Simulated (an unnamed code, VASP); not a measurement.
# Cross-check of Na3Bi2 between VASP and the unnamed code

One calculation is typed for both programs; each brings its own data sets. How far apart do they land? The cell is taken from a series of runs on this material, whose earlier steps may have relaxed, scaled, displaced or heated it; both programs get it as it stands.

Method: plane waves, with VASP 6.6.1 beside it; LDA, in the unnamed code.

### Step 1. Starting point

The cell holds 20 atoms: 12 Na and 8 Bi. Its edges and angles: a = 6.810 Å, b = 6.810 Å, c = 25.734 Å, α = 90.0°, β = 90.0°, γ = 90.0°. It derives from NaBi. As first built, before any earlier steps moved the atoms or strained the cell (in the runner's words): stoichiometric False; symmetric True. Vacuum lies along c.

### Step 2. The unnamed code: single point, LDA

The unnamed code runs on its default PAW (the set named soft_2) files.

With cell and atoms fixed, the geometry can't cause a difference; cores, projectors, grids and the points listed under the comparison can.

File input.yaml:

```yaml
crystal:
  lattice:
    - [6.81040724, 0.0, 0.0]
    - [0.0, 6.81040724, 0.0]
    - [0.0, 0.0, 25.73427724]
  atoms:
    - { symbol: Na, position: [0.25, 0.25, 0.6729855986] }
    - { symbol: Na, position: [0.25, 0.75, 0.6729855986] }
    - { symbol: Na, position: [0.75, 0.25, 0.6729855986] }
    - { symbol: Na, position: [0.75, 0.75, 0.6729855986] }
    - { symbol: Bi, position: [0.5, 0.5, 0.590597775] }
    - { symbol: Bi, position: [0.5, 1.0, 0.590597775] }
    - { symbol: Bi, position: [1.0, 0.5, 0.590597775] }
    - { symbol: Bi, position: [1.0, 1.0, 0.590597775] }
    - { symbol: Na, position: [0.25, 0.25, 0.5] }
    - { symbol: Na, position: [0.25, 0.75, 0.5] }
    - { symbol: Na, position: [0.75, 0.25, 0.5] }
    - { symbol: Na, position: [0.75, 0.75, 0.5] }
    - { symbol: Bi, position: [0.5, 0.5, 0.409402225] }
    - { symbol: Bi, position: [0.5, 1.0, 0.409402225] }
    - { symbol: Bi, position: [1.0, 0.5, 0.409402225] }
    - { symbol: Bi, position: [1.0, 1.0, 0.409402225] }
    - { symbol: Na, position: [0.25, 0.25, 0.3270144014] }
    - { symbol: Na, position: [0.25, 0.75, 0.3270144014] }
    - { symbol: Na, position: [0.75, 0.25, 0.3270144014] }
    - { symbol: Na, position: [0.75, 0.75, 0.3270144014] }
kpoints:
  mp_grid: { grid: [6, 6, 1] }
scf:
  occupations: { method: fermi_dirac, width: 0.05 }
  n_extra_bands: 8
hamiltonian:
  xc: lda
  pseudopotentials: { kind: paw }
output:
  forces: true
  write_potential: true
  volumetric_format: []
  core_levels:
    shells: { Na: "1s", Bi: "4f" }
    counted_from: fermi_level
    add_spin: false
```

Command:

```console
dft run input.yaml --threads 2 --pin off --max-ram 4096MiB --backend cpu --events-out ev --progress --plain --runs-dir out
```

Numbers of over 12 decimals in the logs are rounded to 6 here.

What it wrote:

```text
scf.n_extra_bands = 8 over 114 filled bands (N_el = 228.0): the run solves 122 bands
Engine: dft, x86_64-unknown-linux-gnu
Pseudopotentials: kind: paw
Pseudopotential: Na, paw, valence charge 9, recommended cutoff 420 eV (normal), Na.paw
Pseudopotential: Bi, paw, valence charge 15, recommended cutoff 420 eV (normal), Bi.paw
Functional definition: SPW92
  exchange = slater_x
  correlation = pw_c
Crystal: 20 atoms, lattice volume = 1193.598 Å³
Basis set: ecut = 420 eV, 23371 PW (Γ)
Bands: 122, of which v1, the nominal top of the filled ones, is band 114 counted from 1 (113 counted from 0)
Symmetry: 64 space group operations
Space group: P4/mmm (ITA 123), of the structure as read, at distance tolerance 1.1e-4 Å
k-points: 10 of 36
Non-local potential: Na, projectors of the file, l = 0: 3, l = 1: 2, l = 2: 1
Non-local potential: Bi, projectors of the file, l = 0: 2, l = 1: 2, l = 2: 2, l = 3: 2
PAW form: soft (Blöchl's): semilocal exchange-correlation on the pseudo side does not see the compensation charge
PAW frozen core: Na, regenerated for the run's functional, and the local potential with it (the file was generated under x = pbe(κ = 0.804, μ = 0.219515), c = pbe(β = 0.066725))
PAW frozen core: Bi, regenerated for the run's functional, and the local potential with it (the file was generated under x = pbe(κ = 0.804, μ = 0.219515), c = pbe(β = 0.066725))
PAW one-centre angular grid: Na, 110 points (default); XC on 64 Gauss nodes
PAW one-centre angular grid: Bi, 590 points (default); XC on 64 Gauss nodes
Initial density: superposition of atomic densities (neutral atoms: chi_scale 0, normalization atom), corrected by the library's trained network
Initial wavefunctions: pseudopotential atomic-orbital guess
Functional: x = slater, c = lda
SCF iter   1: F=—  HF=-114290.372625 eV  |F-HF|=—  |Δ(HF+E_count)|=         —  Δρ=4.59e-3  dr2=3.87e-1  ethr=1.77e-3  ⟨swp⟩=7.5  Hψ=4855  notcnv=0
preconditioner: auto → LDOS  [metal: Δε(μ)=0.049 eV  Ē_g=3.419 eV  σ=0.050 eV  W_gap=0.24  n_scr=164 (ndim 8)  ℏωp=6.6 eV  f_vac=0.526  D(μ)=11.93/eV (n_scr^D=58)  β→1.0]
SCF iter   2: F=—  HF=-114290.317957 eV  |F-HF|=—  |Δ(HF+E_count)|=   5.47e-2  Δρ=3.07e-3  dr2=4.97e-2  ethr=1.70e-4  ⟨swp⟩=2.2  Hψ=2744  notcnv=0  defer=3
SCF iter   3: F=—  HF=-114290.281145 eV  |F-HF|=—  |Δ(HF+E_count)|=   3.68e-2  Δρ=5.76e-4  dr2=5.28e-3  ethr=2.18e-5  ⟨swp⟩=2.0  Hψ=2430  notcnv=0  defer=3
SCF iter   4: F=—  HF=-114290.280446 eV  |F-HF|=—  |Δ(HF+E_count)|=   6.98e-4  Δρ=9.20e-5  dr2=2.00e-4  ethr=2.32e-6  ⟨swp⟩=2.1  Hψ=2304  notcnv=0  defer=3
SCF iter   5: F=—  HF=-114290.280500 eV  |F-HF|=—  |Δ(HF+E_count)|=   5.39e-5  Δρ=2.04e-5  dr2=2.17e-5  ethr=8.78e-8  ⟨swp⟩=3.0  Hψ=2465  notcnv=0  defer=3
SCF iter   6: F=—  HF=-114290.280279 eV  |F-HF|=—  |Δ(HF+E_count)|=   2.21e-4  Δρ=7.67e-6  dr2=1.42e-6  ethr=9.52e-9  ⟨swp⟩=2.1  Hψ=1678  notcnv=0  defer=3
SCF iter   7: F=—  HF=-114290.280280 eV  |F-HF|=—  |Δ(HF+E_count)|=   6.56e-7  Δρ=3.35e-6  dr2=3.86e-7  ethr=6.24e-10  ⟨swp⟩=2.4  Hψ=1901  notcnv=0  defer=3
SCF iter   8: F=-114290.280280 eV  HF=-114290.280280 eV  |F-HF|=2.18e-8  |Δ(HF+E_count)|=   3.29e-8  Δρ=1.72e-6  dr2=4.13e-8  ethr=4.39e-11  ⟨swp⟩=9.9  Hψ=9448  notcnv=0
SCF 1 converged in 8 iterations: F = -114290.280280 eV  dr2 = 4.13e-8
  greatest PAW one-centre occupation: 0.999 electrons in one spin orbital (limit 2), on the Na atom at site 19 (counted from 0), in its partial waves of l = 0
[...]
── core hole 1/3: 1s of Na 0 ──
── 1s of Na 0: 1063.964 eV over the cell without the hole, in 12 iterations ──
── core hole 2/3: 4f of Bi 4 ──
── 4f of Bi 4: 157.275 eV over the cell without the hole, in 12 iterations ──
── core hole 3/3: 1s of Na 8 ──
── 1s of Na 8: 1063.845 eV over the cell without the hole, in 12 iterations ──
SCF converged after 8 iterations
Free energy (F): -114290.280280 eV
Harris-Foulkes:  -114290.280280 eV  (|F-HF|=2.18e-8)
Internal energy: -114290.180498 eV  (E = F + TS)
E sigma→0 (E₀):  -114290.230389 eV
Entropy (-TS):   -0.099782 eV (-4.989 meV/atom)
Fermi energy:    1.741547 eV
--- Per-component energies (eV) ---
  E_band       = -4690.086410
  E_kinetic    = 3889.040950
  E_local      = -178540.247818  (includes V_loc(G=0)·N_el)
  E_nonlocal   = 5900.127530
  E_hartree    = 84305.738421
  E_xc         = -1663.772705
  E_vxc        = -1755.844642  (∫ρ·V_xc dr)
  E_paw        = -85758.215499  (= ΣΔE_a)
  E_vpaw       = -2794.626853  (= ΣTr[D̂ρ^β])
  E_aug_tail   = -0.004379  (compensation charges beyond the density's cutoff)
  E_ewald      = 57575.501400
  E_core_change = 1.651602  (= ΣΔE_core)
  E_smearing   = -0.099782  (= −TS)
  E_closure    = 0.000000  (closes the sum)
  Σ components = -114290.280280   (vs F -114290.280280, Δ=0.00e0)
--- Forces (eV/Å), atoms counted from 1 ---
  atom   1  Na    -0.00000000    -0.00000000     0.01497945
  atom   2  Na    -0.00000000     0.00000000     0.01497945
  atom   3  Na     0.00000000    -0.00000000     0.01497945
  atom   4  Na     0.00000000    -0.00000000     0.01497945
  atom   5  Bi     0.00000000     0.00000000     0.00508154
  atom   6  Bi     0.00000000     0.00000000     0.00508154
  atom   7  Bi    -0.00000000    -0.00000000     0.00508154
  atom   8  Bi    -0.00000000    -0.00000000     0.00508154
  atom   9  Na     0.00000000     0.00000000    -0.00000000
  atom  10  Na     0.00000000     0.00000000     0.00000000
  atom  11  Na     0.00000000     0.00000000    -0.00000000
  atom  12  Na     0.00000000     0.00000000    -0.00000000
  atom  13  Bi     0.00000000     0.00000000    -0.00508154
  atom  14  Bi    -0.00000000     0.00000000    -0.00508154
  atom  15  Bi    -0.00000000     0.00000000    -0.00508154
  atom  16  Bi    -0.00000000    -0.00000000    -0.00508154
  atom  17  Na     0.00000000    -0.00000000    -0.01497945
  atom  18  Na     0.00000000    -0.00000000    -0.01497945
  atom  19  Na    -0.00000000    -0.00000000    -0.01497945
  atom  20  Na    -0.00000000     0.00000000    -0.01497945
  max |Σ_I F_I| component: 3.47e-18 eV/Å
--- Band table (eV; the first three rows and the last of 10) ---
  k-point 0: bands = [... 110 lower, 0.8569, 1.5038, 1.5351, 2.4493, 2.9720, 2.9720, 3.4814, 3.4814, ... 4 higher]
  k-point 1: bands = [... 110 lower, 0.9353, 1.3251, 1.5845, 2.2373, 2.9140, 3.0597, 3.2780, 3.3083, ... 4 higher]
  k-point 2: bands = [... 110 lower, 0.8911, 1.0770, 1.6996, 1.7769, 1.7890, 1.9764, 2.2858, 2.7645, ... 4 higher]
  k-point 9: bands = [... 110 lower, 0.7947, 0.7947, 0.8233, 0.8233, 0.8233, 0.8233, 0.9759, 0.9759, ... 4 higher]
--- Core levels from the Fermi level (as output.core_levels.counted_from types it; a hole's nearest image at 6.8 Å) ---
  the holes have no spin, as output.core_levels.add_spin types it
  atom         alike  shell      binding/eV   shift/eV difference/eV images/eV   SCF
  Na 0             8     1s        1063.964     +0.000      1063.964         –    12
  Bi 4             8     4f         157.275     +0.000       157.275         –    12
  Na 8             4     1s        1063.845     -0.119      1063.845         –    12
  the dataset of Na with a 1s hole: scattering error 0.043 eV (0.000 eV in the local channel); free atom: scalar-relativistic, large and small components
  the dataset of Bi with a 4f hole: scattering error 0.004 eV; free atom: scalar-relativistic, large and small components
  the two lines of Bi's 4f: 4f5/2 +3.001 eV and 4f7/2 -2.251 eV off its levels, 3 : 4 in strength
```

Wall time 1.7 min (2 threads of AMD EPYC 9R45 (Zen 5), shared host); peak memory 2.5 GiB.

[end of part 1 of 2]

[Lines on the potential files, build, host, timing and source positions are cut from VASP's logs without a mark.]

[Logs are printed without paths, hosts, clocks, repeated set-up lines and the standing remarks that a program may print on its own settings, such as how far it seeks lower states.]

[Hosts, paths, dates, database ids (printed as entryN), source tags and the programs' standing remarks are cut or masked in the printed files.]

[VASP runs that did not converge can be left out without a line of their own.]
